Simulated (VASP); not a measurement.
# LuSe (Fm-3m) in VASP: notebook, part 2 of 2

VASP 6.6.1. The steps go on from the part before.

## 3. Single point, r2SCAN

This run uses another cell than the first one, of 22.04 Å³/atom.

Contents of POSCAR:

```
LuSe
1.0
    0.0000000000      2.8038526388      2.8038526388
    2.8038526388      0.0000000000      2.8038526388
    2.8038526388      2.8038526388      0.0000000000
Lu Se
1 1
Direct
    0.0000000000      0.0000000000      0.0000000000
    0.5000000000      0.5000000000      0.5000000000
```

Contents of INCAR.step1:

```
  PREC = Accurate
  ENCUT = 520
  ISMEAR = -1
  SIGMA = 0.1
  LREAL = False
  LASPH = True
  NELM = 60
  NBANDS = 22
  GGA = PE
  ALGO = Normal
  EDIFF = 1E-4
  LWAVE = True
  LCHARG = False
```

Contents of INCAR.step2:

```
  PREC = Accurate
  ENCUT = 520
  EDIFF = 1E-6
  ISMEAR = -1
  SIGMA = 0.1
  LREAL = False
  LASPH = True
  NELM = 60
  ALGO = Normal
  ISIF = 2
  LWAVE = False
  LCHARG = False
  METAGGA = R2SCAN
  LMIXTAU = True
  NBANDS = 22
  ISTART = 1
```

Contents of KPOINTS:

```
regular mesh
0
Gamma
  14 14 14
```

Potentials or basis: VASP PAW PBE potentials, release 64 (Lu, Se).

Launch:

```sh
$ cat potpaw_PBE.64/Lu/POTCAR potpaw_PBE.64/Se/POTCAR > POTCAR
$ cp INCAR.step1 INCAR
$ mpirun -np 1 vasp_std > vasp.out
$ cp INCAR.step2 INCAR
$ mpirun -np 1 vasp_std > vasp.out
```

OUTCAR:

```text
PREC = Accurate
   ENCUT = 520
   EDIFF = 1E-6
   ISMEAR = -1
   LREAL = False
   LASPH = True
   NELM = 60
   ISIF = 2
   METAGGA = R2SCAN
   ISTART = 1

 ion  position               nearest neighbor table
   1  0.000  0.000  0.000-   2 2.80   2 2.80   2 2.80   2 2.80   2 2.80   2 2.80
   2  0.500  0.500  0.500-   1 2.80   1 2.80   1 2.80   1 2.80   1 2.80   1 2.80

  LATTYP: Found a face centered cubic cell.
 ALAT       =     5.6077052776

  Lattice vectors:

 A1 = (   0.0000000000,   2.8038526388,   2.8038526388)
 A2 = (   2.8038526388,   0.0000000000,   2.8038526388)
 A3 = (   2.8038526388,   2.8038526388,   0.0000000000)

Analysis of symmetry for initial positions (statically):
=====================================================================
 Subroutine PRICEL returns:
 Original cell was already a primitive cell.

 Routine SETGRP: Setting up the symmetry group for a
 face centered cubic supercell.

 Subroutine GETGRP returns: Found 48 space group operations
 (whereof 48 operations were pure point group operations)
[... 159 lines left out ...]
  ---------------------------------------------------
  free energy    TOTEN  =       -55.91625207 eV

  energy without entropy =      -55.88594347  energy(sigma->0) =      -55.90109777

 E-fermi :   5.9916     XC(G=0): -11.7075

 val. band max:        5.9766279727   @ k =  -0.1429   0.2143   0.0714
 cond. band min:       6.0029303028   @ k =   0.3571   0.1429   0.0714
 fundamental gap:      0.0263023301
 Fermi energy:         5.9916318983

 k-point     1 :       0.0000    0.0000    0.0000
  band No.  band energies     occupation
      1     -53.4116      2.00000
      2     -23.4274      2.00000
      3     -23.4273      2.00000
      4     -23.4273      2.00000
      5     -10.7268      2.00000
      6      -0.7858      2.00000
[... 589 lines left out ...]
     21      11.4397      0.00000
     22      13.6892      0.00000

 [... further k-points ...]

------------------------ aborting loop because EDIFF is reached ----------------------------------------

  FORCE on cell =-STRESS in cart. coord.  units (eV):
  Direction    XX          YY          ZZ          XY          YZ          ZX
  --------------------------------------------------------------------------------------
  -------------------------------------------------------------------------------------
  Total        0.1265749      0.1265749      0.1265749     -0.0000000      0.0000000     -0.0000000
  in kB        4.6000522      4.6000522      4.6000522     -0.0000000      0.0000000     -0.0000000
  external PRESSURE =       4.6000522 kB  Pullay stress =       0.0000000 kB

 VOLUME and BASIS-vectors are now :
 -----------------------------------------------------------------------------
  energy-cutoff  :      520.00
  volume of cell :       44.09
      direct lattice vectors                 reciprocal lattice vectors
     0.000000000  2.803852639  2.803852639    -0.178326062  0.178326062  0.178326062
     2.803852639  0.000000000  2.803852639     0.178326062 -0.178326062  0.178326062
     2.803852639  2.803852639  0.000000000     0.178326062  0.178326062 -0.178326062

 POSITION                                       TOTAL-FORCE (eV/Angst)
 -----------------------------------------------------------------------------------
      0.00000      0.00000      0.00000        -0.000000     -0.000000      0.000000
      2.80385      2.80385      2.80385         0.000000      0.000000     -0.000000
 -----------------------------------------------------------------------------------
    total drift:                               -0.000000      0.000000      0.000000

  FREE ENERGIE OF THE ION-ELECTRON SYSTEM (eV)
  ---------------------------------------------------
  free  energy   TOTEN  =       -55.9162520691 eV

  energy  without entropy=      -55.8859434720  energy(sigma->0) =      -55.90109777
```

OUTCAR.step1:

```text
PREC = Accurate
   ENCUT = 520
   ISMEAR = -1
   LREAL = False
   LASPH = True
[... 821 lines left out ...]
      0.00000      0.00000      0.00000         0.000000      0.000000      0.000000
      2.80385      2.80385      2.80385        -0.000000     -0.000000     -0.000000
 -----------------------------------------------------------------------------------
    total drift:                               -0.000000      0.000000      0.000000

  FREE ENERGIE OF THE ION-ELECTRON SYSTEM (eV)
  ---------------------------------------------------
  free  energy   TOTEN  =       -11.0732300407 eV

  energy  without entropy=      -11.0413332560  energy(sigma->0) =      -11.05728165
```

It took 17 min on 1 thread of Intel Xeon 8259CL, shared host; peak memory 0.23 GiB.

Results:

```yaml
Free_energy: -55.9163 eV
Pressure: 0.5 GPa
Band_gap_on_the_k_mesh: zero (an odd number of electrons rules out a gap without spin polarisation)
```

Caveat: the PAW data sets were made with another functional, which shifts forces and pressure a little; spin-orbit coupling is left out, which moves the levels of the heavy elements.

The gap in the log of VASP goes by the Fermi energy; the results here count the filled bands.